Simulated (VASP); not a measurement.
# TaRu (P4/mmm) in VASP: single point with r2SCAN

Aim: the single point of TaRu with r2SCAN.

Program: VASP 6.6.1. These are calculated values, not measurements. Logs are shortened: lines on timing, memory, paths and dates and some standing lists are left out, and cuts for length are marked.

## Step 1: The cell of the first run

Symmetry: P4/mmm, No. 123, tetragonal system. Conventional cell: a = 3.004 Å, b = 3.004 Å, c = 3.501 Å, α = 90.00°, β = 90.00°, γ = 90.00°. Within 3.6 Å of Ta (site symmetry 4/mmm) lie 8 Ru at 2.75 Å and 6 Ta at 3.00 to 3.50 Å. Within 3.6 Å of Ru (site symmetry 4/mmm) lie 8 Ta at 2.75 Å and 6 Ru at 3.00 to 3.50 Å.

## Step 2: Single point, r2SCAN

The input, POSCAR:

```
TaRu
1.0
    3.0037494522      0.0000000000      0.0000000000
    0.0000000000      3.0037494522      0.0000000000
    0.0000000000      0.0000000000      3.5010456070
Ta Ru
1 1
Direct
    0.5000000000      0.5000000000      0.5000000000
    0.0000000000      0.0000000000      0.0000000000
```

The input, INCAR.step1:

```
SYSTEM = TaRu
ALGO = Normal ; EDIFF = 1E-4
ENCUT = 520 ; GGA = PE
ISMEAR = 0 ; LASPH = .True.
LCHARG = .False. ; LREAL = .False.
LWAVE = .True. ; NBANDS = 20
NELM = 80 ; PREC = Accurate
SIGMA = 0.15
```

The input, INCAR.step2:

```
SYSTEM = TaRu
ALGO = Normal ; EDIFF = 1E-6
ENCUT = 520 ; ISIF = 2
ISMEAR = 0 ; ISTART = 1
LASPH = .True. ; LCHARG = .False.
LMIXTAU = .True. ; LREAL = .False.
LWAVE = .False. ; METAGGA = R2SCAN
NBANDS = 20 ; NELM = 80
PREC = Accurate ; SIGMA = 0.15
```

The input, KPOINTS:

```
k-points
0
Gamma
  18 18 16
  0 0 0
```

Potentials or basis: VASP PAW PBE potentials, release 64 (Ta_pv, Ru_pv).

Command:

```console
> cat potpaw_PBE.64/Ta_pv/POTCAR potpaw_PBE.64/Ru_pv/POTCAR > POTCAR
> cp INCAR.step1 INCAR
> mpirun -np 1 vasp_std > vasp.out
> cp INCAR.step2 INCAR
> mpirun -np 1 vasp_std > vasp.out
```

OUTCAR:

```text
SYSTEM = TaRu
   EDIFF = 1E-6
   ENCUT = 520
   ISIF = 2
   ISMEAR = 0
   ISTART = 1
   LASPH = .True.
   LREAL = .False.
   METAGGA = R2SCAN
   NELM = 80
   PREC = Accurate

 ion  position               nearest neighbor table
   1  0.500  0.500  0.500-   2 2.75   2 2.75   2 2.75   2 2.75   2 2.75   2 2.75   2 2.75   2 2.75

   2  0.000  0.000  0.000-   1 2.75   1 2.75   1 2.75   1 2.75   1 2.75   1 2.75   1 2.75   1 2.75

  LATTYP: Found a simple tetragonal cell.
 ALAT       =     3.0037494522
 C/A-ratio  =     1.1655584671

  Lattice vectors:

 A1 = (   3.0037494522,   0.0000000000,   0.0000000000)
 A2 = (   0.0000000000,   3.0037494522,   0.0000000000)
 A3 = (   0.0000000000,   0.0000000000,   3.5010456070)

Analysis of symmetry for initial positions (statically):
=====================================================================
 Subroutine PRICEL returns:
 Original cell was already a primitive cell.

 Routine SETGRP: Setting up the symmetry group for a
 simple tetragonal supercell.

 Subroutine GETGRP returns: Found 16 space group operations
 (whereof 16 operations were pure point group operations)
 out of a pool of 16 trial point group operations.

The static configuration has the point symmetry D_4h.

Analysis of symmetry for dynamics (positions and initial velocities):
=====================================================================
 Subroutine PRICEL returns:
 Original cell was already a primitive cell.

 Routine SETGRP: Setting up the symmetry group for a
 simple tetragonal supercell.

 Subroutine GETGRP returns: Found 16 space group operations
 (whereof 16 operations were pure point group operations)
 out of a pool of 16 trial point group operations.

The dynamic configuration has the point symmetry D_4h.

 Subroutine INISYM returns: Found 16 space group operations
 (whereof 16 operations are pure point group operations),
 and found     1 'primitive' translations

----------------------------------------------------------------------------------------

                                     Primitive cell

  volume of cell :      31.5882

  direct lattice vectors                    reciprocal lattice vectors
     3.003749452  0.000000000  0.000000000     0.332917248  0.000000000  0.000000000
     0.000000000  3.003749452  0.000000000     0.000000000  0.332917248  0.000000000
     0.000000000  0.000000000  3.501045607     0.000000000  0.000000000  0.285628956

  length of vectors
     3.003749452  3.003749452  3.501045607     0.332917248  0.332917248  0.285628956

  position of ions in fractional coordinates (direct lattice)
     0.500000000  0.500000000  0.500000000
     0.000000000  0.000000000  0.000000000

  ion indices of the primitive-cell ions
   primitive index   ion index
                 1           1
                 2           2

----------------------------------------------------------------------------------------

 KPOINTS: k-points

Automatic generation of k-mesh.
 Grid dimensions read from file:
 generate k-points for:   18   18   16

 Generating k-lattice:

  Cartesian coordinates                     Fractional coordinates (reciprocal lattice)
     0.018495403  0.000000000  0.000000000     0.055555556  0.000000000  0.000000000
     0.000000000  0.018495403  0.000000000     0.000000000  0.055555556  0.000000000
     0.000000000  0.000000000  0.017851810     0.000000000  0.000000000  0.062500000

  Length of vectors
     0.018495403  0.018495403  0.017851810

  Shift w.r.t. Gamma in fractional coordinates (k-lattice)
     0.000000000  0.000000000  0.000000000

 Subroutine IBZKPT returns following result:
 ===========================================

 Found    495 irreducible k-points:

 Following reciprocal coordinates:
            Coordinates               Weight
  0.000000  0.000000  0.000000      1.000000
  0.055556  0.000000  0.000000      4.000000
  0.111111  0.000000  0.000000      4.000000
  0.166667  0.000000  0.000000      4.000000
  0.222222  0.000000  0.000000      4.000000
  0.277778  0.000000  0.000000      4.000000
[... 16 lines left out ...]
  0.277778  0.111111  0.000000      8.000000
  0.333333  0.111111  0.000000      8.000000
 [... further k-points ...]
   k-points           NKPTS =    495   k-points in BZ     NKDIM =    495   number of bands    NBANDS=     20
   number of dos      NEDOS =    301   number of ions     NIONS =      2
   total plane-waves  NPLWV =  16128
   dimension x,y,z NGX =    24 NGY =   24 NGZ =   28
   dimension x,y,z NGXF=    48 NGYF=   48 NGZF=   56
   ions per type =               1   1
   NGX,Y,Z   is equivalent  to a cutoff of  13.28, 13.28, 13.30 a.u.
   NGXF,Y,Z  is equivalent  to a cutoff of  26.57, 26.57, 26.59 a.u.
 SYSTEM =  TaRu
   PREC   = accura    normal or accurate (medium, high low for compatibility)
   ISTART =      1    job   : 0-new  1-cont  2-samecut
   ICHARG =      0    charge: 1-file 2-atom 10-const
   ISPIN  =      1    spin polarized calculation?
   LNONCOLLINEAR =      F non collinear calculations
   LSORBIT =      F    spin-orbit coupling
   LASPH  =      T    aspherical Exc in radial PAW
   ENCUT  =  520.0 eV  38.22 Ry    6.18 a.u.   5.58  5.58  6.51*2*pi/ulx,y,z
   NELM   =     80;   NELMIN=  2; NELMDL=  0     # of ELM steps
   EDIFF  = 0.1E-05   stopping-criterion for ELM
   LREAL  =      F    real-space projection
   EDIFFG = 0.1E-04   stopping-criterion for IOM
   NSW    =      0    number of steps for IOM
   IBRION =     -1    ionic relax: 0-MD 1-quasi-New 2-CG
   NFREE  =      0    steps in history (QN), initial steepest desc. (CG)
   ISIF   =      2    stress and relaxation
   ISYM   =      2    0-nonsym 1-usesym 2-fastsym
   POTIM  = 0.5000    time-step for ionic-motion
   TEBEG  =    0.0;   TEEND  =   0.0 temperature during run
   PSTRESS=    0.0 pullay stress
   NELECT =      25.0000    total number of electrons
   NUPDOWN=      -1.0000    fix difference up-down
   EMIN   =  10.00;   EMAX   =-10.00  energy-range for DOS
   EFERMI =   0.00;   METHOD = LEGACY
   ISMEAR =     0;   SIGMA  =   0.15  broadening in eV -4-tet -1-fermi 0-gaus
   EFERMI_NEDOS =   21; number of points for ismear=-14 and -15
   IALGO  =     38    algorithm
   IMIX   =      4    mixing-type and parameters
     AMIX     =   0.40;   BMIX     =  1.00
     AMIX_MAG =   1.60;   BMIX_MAG =  1.00
  volume/ion in A,a.u.               =      15.79       106.58
  Fermi-wavevector in a.u.,A,eV,Ry     =   1.514304  2.861620 31.199751  2.293117
  Thomas-Fermi vector in A             =   2.623980
   LORBIT       =      0    0 simple, 1 ext, 2 COOP (PROOUT), +10 PAW based schemes
   METAGGA = R2SCAN    functional components
   LHFCALC =     F    Hartree Fock is set to
   AEXX    =    0.0000 exact exchange contribution
   IVDW    =     0    specifies the selected vdW correction
   LEPSILON=     F    determine dielectric tensor
   LRPA    =     F    only Hartree local field effects (RPA)
 non-spin polarized calculation
 Gauss-broadening in eV      SIGMA  =   0.15
  energy-cutoff  :      520.00
  volume of cell :       31.59
 maximum number of plane-waves:       869
 NGX is ok and might be reduce to    24
   NGX = 11   NGY = 11   NGZ = 13

 number of electron      24.9999992 magnetization

 Free energy of the ion-electron system (eV)
  ---------------------------------------------------
  ext. energy  EPLUGINS =         0.00000000
  ---------------------------------------------------
  free energy    TOTEN  =       -74.69205100 eV

  energy without entropy =      -74.67128961  energy(sigma->0) =      -74.68167030

 E-fermi :   9.1056     XC(G=0): -14.4906

 val. band max:        9.1049743495   @ k =   0.3889   0.1111   0.1875
 cond. band min:       9.1076085340   @ k =   0.3889   0.2778   0.3750
 fundamental gap:      0.0026341845
 Fermi energy:         9.1055846912

 k-point     1 :       0.0000    0.0000    0.0000
  band No.  band energies     occupation
      1     -35.1041      2.00000
      2     -34.9897      2.00000
      3     -34.9897      2.00000
      4     -26.9077      2.00000
      5     -26.7181      2.00000
      6     -26.7181      2.00000
[... 12 lines left out ...]
     19      18.0076      0.00000
     20      19.5688      0.00000

 k-point     2 :       0.0556    0.0000    0.0000
  band No.  band energies     occupation
      1     -35.1029      2.00000
      2     -34.9958      2.00000
      3     -34.9889      2.00000
      4     -26.9075      2.00000
      5     -26.7360      2.00000
      6     -26.7173      2.00000
[... 12 lines left out ...]
     19      17.9839      0.00000
     20      19.2756      0.00000

 k-point     3 :       0.1111    0.0000    0.0000
  band No.  band energies     occupation
      1     -35.0995      2.00000
      2     -35.0133      2.00000
      3     -34.9866      2.00000
      4     -26.9069      2.00000
      5     -26.7869      2.00000
      6     -26.7149      2.00000
[... 12 lines left out ...]
     19      17.9834      0.00000
     20      18.5393      0.00000

 k-point     4 :       0.1667    0.0000    0.0000
  band No.  band energies     occupation
      1     -35.0943      2.00000
      2     -35.0400      2.00000
      3     -34.9832      2.00000
      4     -26.9059      2.00000
      5     -26.8643      2.00000
      6     -26.7111      2.00000
[... 12 lines left out ...]
     19      17.9852      0.00000
     20      18.4024      0.00000

 k-point     5 :       0.2222    0.0000    0.0000
  band No.  band energies     occupation
      1     -35.0879      2.00000
      2     -35.0727      2.00000
      3     -34.9789      2.00000
      4     -26.9579      2.00000
      5     -26.9047      2.00000
      6     -26.7065      2.00000
[... 12 lines left out ...]
     19      17.9844      0.00000
     20      19.6180      0.00000

 k-point     6 :       0.2778    0.0000    0.0000
  band No.  band energies     occupation
      1     -35.1073      2.00000
      2     -35.0811      2.00000
      3     -34.9744      2.00000
      4     -27.0561      2.00000
      5     -26.9034      2.00000
      6     -26.7017      2.00000
[... 12 lines left out ...]
     19      17.9843      0.00000
     20      19.6178      0.00000

 k-point     7 :       0.3333    0.0000    0.0000
  band No.  band energies     occupation
      1     -35.1397      2.00000
      2     -35.0747      2.00000
      3     -34.9702      2.00000
      4     -27.1470      2.00000
      5     -26.9022      2.00000
      6     -26.6971      2.00000
[... 12 lines left out ...]
     19      17.9842      0.00000
     20      19.6175      0.00000
[... 277 lines left out ...]
 k-point    20 :       0.1111    0.1111    0.0000
  band No.  band energies     occupation
      1     -35.0952      2.00000
      2     -35.0126      2.00000
      3     -35.0085      2.00000
      4     -26.9052      2.00000
      5     -26.7914      2.00000
      6     -26.7734      2.00000
[... 12 lines left out ...]
     19      17.9838      0.00000
     20      19.3445      0.00000

 k-point    21 :       0.1667    0.1111    0.0000
  band No.  band energies     occupation
      1     -35.0902      2.00000
      2     -35.0379      2.00000
      3     -35.0072      2.00000
      4     -26.9034      2.00000
      5     -26.8601      2.00000
      6     -26.7755      2.00000
[... 12 lines left out ...]
     19      18.4948      0.00000
     20      18.9236      0.00000

 k-point    22 :       0.2222    0.1111    0.0000
  band No.  band energies     occupation
      1     -35.0841      2.00000
      2     -35.0709      2.00000
      3     -35.0035      2.00000
      4     -26.9513      2.00000
      5     -26.9011      2.00000
      6     -26.7699      2.00000
[... 12 lines left out ...]
     19      17.9848      0.00000
     20      19.6168      0.00000

 k-point    23 :       0.2778    0.1111    0.0000
  band No.  band energies     occupation
      1     -35.1059      2.00000
      2     -35.0776      2.00000
      3     -34.9996      2.00000
      4     -27.0474      2.00000
      5     -26.8987      2.00000
      6     -26.7636      2.00000
[... 12 lines left out ...]
     19      17.9843      0.00000
     20      19.6170      0.00000

 k-point    24 :       0.3333    0.1111    0.0000
  band No.  band energies     occupation
      1     -35.1386      2.00000
      2     -35.0715      2.00000
      3     -34.9958      2.00000
      4     -27.1365      2.00000
      5     -26.8965      2.00000
      6     -26.7576      2.00000
[... 12 lines left out ...]
     19      17.9842      0.00000
     20      19.6168      0.00000

 [... further k-points ...]
[... 5 lines left out ...]
  --------------------------------------------------------------------------------------
  -------------------------------------------------------------------------------------
  Total        0.5347653      0.5347653     -0.9905194      0.0000000      0.0000000     -0.0000000
  in kB       27.1236814     27.1236814    -50.2398575      0.0000000      0.0000000     -0.0000000
  external PRESSURE =       1.3358351 kB  Pullay stress =       0.0000000 kB

 VOLUME and BASIS-vectors are now :
 -----------------------------------------------------------------------------
  energy-cutoff  :      520.00
  volume of cell :       31.59
      direct lattice vectors                 reciprocal lattice vectors
     3.003749452  0.000000000  0.000000000     0.332917248  0.000000000  0.000000000
     0.000000000  3.003749452  0.000000000     0.000000000  0.332917248  0.000000000
     0.000000000  0.000000000  3.501045607     0.000000000  0.000000000  0.285628956

 POSITION                                       TOTAL-FORCE (eV/Angst)
 -----------------------------------------------------------------------------------
      1.50187      1.50187      1.75052         0.000000      0.000000      0.000000
      0.00000      0.00000      0.00000         0.000000      0.000000      0.000000
 -----------------------------------------------------------------------------------
    total drift:                                0.000000      0.000000     -0.000000

  FREE ENERGIE OF THE ION-ELECTRON SYSTEM (eV)
  ---------------------------------------------------
  free  energy   TOTEN  =       -74.6920509979 eV

  energy  without entropy=      -74.6712896055  energy(sigma->0) =      -74.68167030
```

Run time: 9 min. Hardware: 1 thread of Intel Xeon 6975P-C, shared host; peak memory 0.41 GiB.

Results:

```
Free energy : -74.6921 eV
Pressure    : 0.1 GPa
```

Caveat: the PAW data sets were made with another functional, which shifts forces and pressure a little; spin-orbit coupling is left out, which moves the levels of the heavy elements.
